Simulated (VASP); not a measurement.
# YN (Fm-3m) in VASP: further runs, part 3 of 3

VASP 6.6.1. Earlier steps stand in the parts before.

## (6) G0W0 quasiparticle levels, PBE

Contents of POSCAR:

```
YN
1.0
    0.0000000000      2.4385000000      2.4385000000
    2.4385000000      0.0000000000      2.4385000000
    2.4385000000      2.4385000000      0.0000000000
Y N
1 1
Direct
    0.0000000000      0.0000000000      0.0000000000
    0.5000000000      0.5000000000      0.5000000000
```

Contents of INCAR.step1:

```
PREC = Accurate
ENCUT = 450
EDIFF = 1E-8
ISMEAR = 0
SIGMA = 0.01
LREAL = False
LASPH = True
NELM = 60
ALGO = Normal
LWAVE = True
LCHARG = False
GGA = PE
```

Contents of INCAR.step2:

```
PREC = Accurate
ENCUT = 450
EDIFF = 1E-8
ISMEAR = 0
SIGMA = 0.01
LREAL = False
LASPH = True
NELM = 1
ALGO = Exact
LWAVE = True
LCHARG = False
GGA = PE
NBANDS = 42
LOPTICS = True
ISTART = 1
```

Contents of INCAR.step3:

```
PREC = Accurate
ENCUT = 450
EDIFF = 1E-8
ISMEAR = 0
SIGMA = 0.01
LREAL = False
LASPH = True
ALGO = EVGW0
LWAVE = False
LCHARG = False
GGA = PE
NELMGW = 1
NBANDS = 42
ENCUTGW = 100
NOMEGA = 48
PRECFOCK = Fast
ISTART = 1
NBANDSGW = 16
```

Contents of KPOINTS:

```
Automatic mesh
0
Gamma
  3 3 3
```

Potentials or basis: VASP PAW PBE potentials, release 64 (Y_sv_GW, N_GW).

The run is started by

```console
> cat potpaw_PBE.64/Y_sv_GW/POTCAR potpaw_PBE.64/N_GW/POTCAR > POTCAR
> cp INCAR.step1 INCAR
> mpirun -np 1 vasp_std > vasp.out
> cp INCAR.step2 INCAR
> mpirun -np 1 vasp_std > vasp.out
> cp INCAR.step3 INCAR
> mpirun -np 1 vasp_std > vasp.out
```

OUTCAR:

```text
PREC = Accurate
   ENCUT = 450
   EDIFF = 1E-8
   ISMEAR = 0
   LREAL = False
   LASPH = True
   GGA = PE
   NELMGW = 1
   ENCUTGW = 100
   PRECFOCK = Fast
   ISTART = 1

 Found      4 irreducible k-points:

 Following reciprocal coordinates:
            Coordinates               Weight
  0.000000  0.000000  0.000000      1.000000
  0.333333  0.000000  0.000000      8.000000
  0.333333  0.333333  0.000000      6.000000
 -0.333333  0.333333  0.000000     12.000000
   k-points           NKPTS =      4   k-points in BZ     NKDIM =     27   number of bands    NBANDS=     42
   number of dos      NEDOS =    301   number of ions     NIONS =      2
   total plane-waves  NPLWV =  13824
   dimension x,y,z NGX =    24 NGY =   24 NGZ =   24
   dimension x,y,z NGXF=    48 NGYF=   48 NGZF=   48
   ions per type =               1   1
   NGX,Y,Z   is equivalent  to a cutoff of  11.57, 11.57, 11.57 a.u.
   NGXF,Y,Z  is equivalent  to a cutoff of  23.14, 23.14, 23.14 a.u.
 SYSTEM =  unknown system
   PREC   = accura    normal or accurate (medium, high low for compatibility)
   ISTART =      1    job   : 0-new  1-cont  2-samecut
   ICHARG =      0    charge: 1-file 2-atom 10-const
   ISPIN  =      1    spin polarized calculation?
   LNONCOLLINEAR =      F non collinear calculations
   LSORBIT =      F    spin-orbit coupling
   LASPH  =      T    aspherical Exc in radial PAW
   ENCUT  =  450.0 eV  33.07 Ry    5.75 a.u.   5.96  5.96  5.96*2*pi/ulx,y,z
   NELM   =     60;   NELMIN=  2; NELMDL=  0     # of ELM steps
   EDIFF  = 0.1E-07   stopping-criterion for ELM
   LREAL  =      F    real-space projection
   EDIFFG = 0.1E-06   stopping-criterion for IOM
   NSW    =      0    number of steps for IOM
   IBRION =     -1    ionic relax: 0-MD 1-quasi-New 2-CG
   NFREE  =      0    steps in history (QN), initial steepest desc. (CG)
   ISIF   =      0    stress and relaxation
   ISYM   =      3    0-nonsym 1-usesym 2-fastsym
   POTIM  = 0.5000    time-step for ionic-motion
   TEBEG  =    0.0;   TEEND  =   0.0 temperature during run
   PSTRESS=    0.0 pullay stress
   NELECT =      16.0000    total number of electrons
   NUPDOWN=      -1.0000    fix difference up-down
   EMIN   =  10.00;   EMAX   =-10.00  energy-range for DOS
   EFERMI =   0.00;   METHOD = LEGACY
   ISMEAR =     0;   SIGMA  =   0.01  broadening in eV -4-tet -1-fermi 0-gaus
   EFERMI_NEDOS =   21; number of points for ismear=-14 and -15
   IALGO  =     38    algorithm
   IMIX   =      4    mixing-type and parameters
     AMIX     =   0.40;   BMIX     =  1.00
     AMIX_MAG =   1.60;   BMIX_MAG =  1.00
  volume/ion in A,a.u.               =      14.50        97.85
  Fermi-wavevector in a.u.,A,eV,Ry     =   1.342710  2.537353 24.529520  1.802869
  Thomas-Fermi vector in A             =   2.470842
   LORBIT       =      0    0 simple, 1 ext, 2 COOP (PROOUT), +10 PAW based schemes
   GGA     = PE    functional components
   LHFCALC =     T    Hartree Fock is set to
   PRECFOCK=fast      Normal, Fast or Accurate (Low or Medium for compatibility)
   ENCUT4O =  -1.0   cutoff for four orbital integrals eV
   NKREDX  =     1    reduce k-point grid by
   NKREDY  =     1    reduce k-point grid by
   NKREDZ  =     1    reduce k-point grid by
   AEXX    =    1.0000 exact exchange contribution
   HFSCREEN=    0.0000 screening length (either q_TF or 0.3 A-1)
   HFSCREENC=   0.0000 screening length for correlation (either q_TF or 0.3 A-1)
   ENCUTFOCK=  -1.0 apply spherical cutoff to Coloumb kernel
   IVDW    =     0    specifies the selected vdW correction
   LEPSILON=     F    determine dielectric tensor
   LRPA    =     F    only Hartree local field effects (RPA)
   LRPAFORCE           =     F    calculate RPA forces
   ENCUTGW             = 100.0    cutoff for response function in eV
   ENCUTGWSOFT         =  80.0    soft cutoff for Coulomb kernel in GW response function in eV
   ENCUTLF             =  -1.0    cutoff for local field effects
   NELMGW              =     1    number of iterations in solving QP/BSE equation
   NELMHF              =     1    number of iterations in the inner HF iteration
   NKREDLFX            =     1    NKREDLFY  =   1   NKREDLFZ  =   1
 non-spin polarized calculation
 Gauss-broadening in eV      SIGMA  =   0.01
  energy-cutoff  :      450.00
  volume of cell :       29.00
 maximum number of plane-waves:       634
  NGX = 14; NGY = 14; NGZ = 14
   NGX = 11   NGY = 11   NGZ = 11
 maximum number of plane-waves:        72
 NGX is ok and might be reduce to    14

 QP shifts <psi_nk| G(iteration)W_0 |psi_nk>: iteration 1
 for sc-GW calculations column KS-energies equals QP-energies in previous step
 and V_xc(KS)=  KS-energies - (<T + V_ion + V_H > + <T+V_H+V_ion>^1  + <V_x>^1)

 k-point   1 :       0.0000    0.0000    0.0000
  band No.  KS-energies  QP-energies   sigma(KS)   V_xc(KS)     V^pw_x(r,r')   Z            occupation Imag(sigma)

      1     -33.1403     -33.9233     -20.4933     -19.2364     -31.8877       0.6230       2.0000       1.4507
      2     -12.7957     -13.8520     -19.6773     -18.2226     -25.4885       0.7262       2.0000       0.5512
      3     -12.7957     -13.8520     -19.6773     -18.2226     -25.4885       0.7262       2.0000       0.5512
      4     -12.7957     -13.8520     -19.6773     -18.2226     -25.4885       0.7262       2.0000       0.5512
      5      -5.0720      -5.6397     -16.7552     -15.8803     -25.0804       0.6489       2.0000       1.2044
      6       7.8537       8.0296     -16.2660     -16.5049     -20.0026       0.7365       2.0000       0.2506
[... 8 lines left out ...]
     15      18.5421      18.7172      -7.9290      -8.1455      -2.3117       0.8083       0.0000      -0.7047
     16      31.1484      33.2521     -11.4955     -14.1054      -5.5388       0.8061       0.0000      -1.4051

 k-point   2 :       0.3333    0.0000    0.0000
  band No.  KS-energies  QP-energies   sigma(KS)   V_xc(KS)     V^pw_x(r,r')   Z            occupation Imag(sigma)

      1     -33.0482     -33.8320     -20.5628     -19.3143     -31.9280       0.6277       2.0000       1.4458
      2     -13.6801     -14.6727     -18.8369     -17.4476     -25.2607       0.7144       2.0000       0.8102
      3     -12.8603     -13.9186     -19.6221     -18.1648     -25.4267       0.7262       2.0000       0.5403
      4     -12.8603     -13.9186     -19.6221     -18.1648     -25.4267       0.7262       2.0000       0.5403
      5      -3.7379      -4.3041     -17.8761     -17.0622     -25.6066       0.6957       2.0000       1.0624
      6       4.4756       4.2933     -13.7521     -13.5029     -17.6055       0.7316       2.0000       0.3829
[... 8 lines left out ...]
     15      21.7567      22.7681     -11.0734     -12.3662      -5.0945       0.7823       0.0000      -0.8760
     16      23.8627      24.8250     -10.2994     -11.4881      -4.5626       0.8096       0.0000      -0.8338

 k-point   3 :       0.3333    0.3333    0.0000
  band No.  KS-energies  QP-energies   sigma(KS)   V_xc(KS)     V^pw_x(r,r')   Z            occupation Imag(sigma)

      1     -33.0191     -33.8062     -20.5909     -19.3409     -31.9419       0.6297       2.0000       1.4513
      2     -13.5139     -14.5595     -19.0225     -17.5638     -25.2122       0.7168       2.0000       0.7216
      3     -13.0458     -14.1040     -19.4796     -18.0101     -25.3779       0.7201       2.0000       0.5919
      4     -13.0458     -14.1040     -19.4796     -18.0101     -25.3779       0.7201       2.0000       0.5919
      5      -4.3725      -4.9246     -17.4020     -16.5809     -25.4921       0.6724       2.0000       1.1403
      6       5.3481       5.2216     -14.8008     -14.6266     -18.8404       0.7263       2.0000       0.3393
[... 8 lines left out ...]
     15      22.4395      23.4242     -10.7723     -12.0201      -5.1258       0.7892       0.0000      -0.6703
     16      24.3138      25.2736     -10.4100     -11.6246      -4.5165       0.7903       0.0000      -0.8575

 k-point   4 :      -0.3333    0.3333    0.0000
  band No.  KS-energies  QP-energies   sigma(KS)   V_xc(KS)     V^pw_x(r,r')   Z            occupation Imag(sigma)

      1     -32.9879     -33.7758     -20.6142     -19.3688     -31.9563       0.6326       2.0000       1.4502
      2     -13.5386     -14.5556     -18.9890     -17.5697     -25.2671       0.7166       2.0000       0.7496
      3     -13.4134     -14.4849     -19.1589     -17.6667     -25.2020       0.7180       2.0000       0.6728
      4     -12.9876     -14.0462     -19.5225     -18.0557     -25.3788       0.7217       2.0000       0.5652
      5      -3.9481      -4.4904     -17.7425     -16.9502     -25.6596       0.6845       2.0000       1.0950
      6       5.0113       4.8746     -14.1352     -13.9479     -17.9221       0.7297       2.0000       0.3448
[... 8 lines left out ...]
     15      20.7814      21.8837     -11.7300     -13.1565      -5.7811       0.7727       0.0000      -0.8284
     16      20.8203      21.9331     -12.0134     -13.4698      -6.0424       0.7641       0.0000      -0.7897
```

Wall time 16 s (1 thread of Intel Xeon Platinum 8488C (Sapphire Rapids), shared host); peak memory 0.17 GiB.

These settings aren't checked as converged: the numbers below hold their error.

What came out:

* Band gap on the k mesh, mean-field level: 0.52 eV, indirect (least direct gap 1.04 eV)
* Quasiparticle gap: 0.84 eV
* Least direct quasiparticle gap: 1.44 eV

Caveat: the k mesh is coarse (spacing up to 0.74 Å⁻¹), so the values aren't converged; bands, screening cutoff and mesh are small and nothing is extrapolated, so the quasiparticle values aren't converged; an odd mesh through Γ misses points on the zone boundary, where band edges often lie.
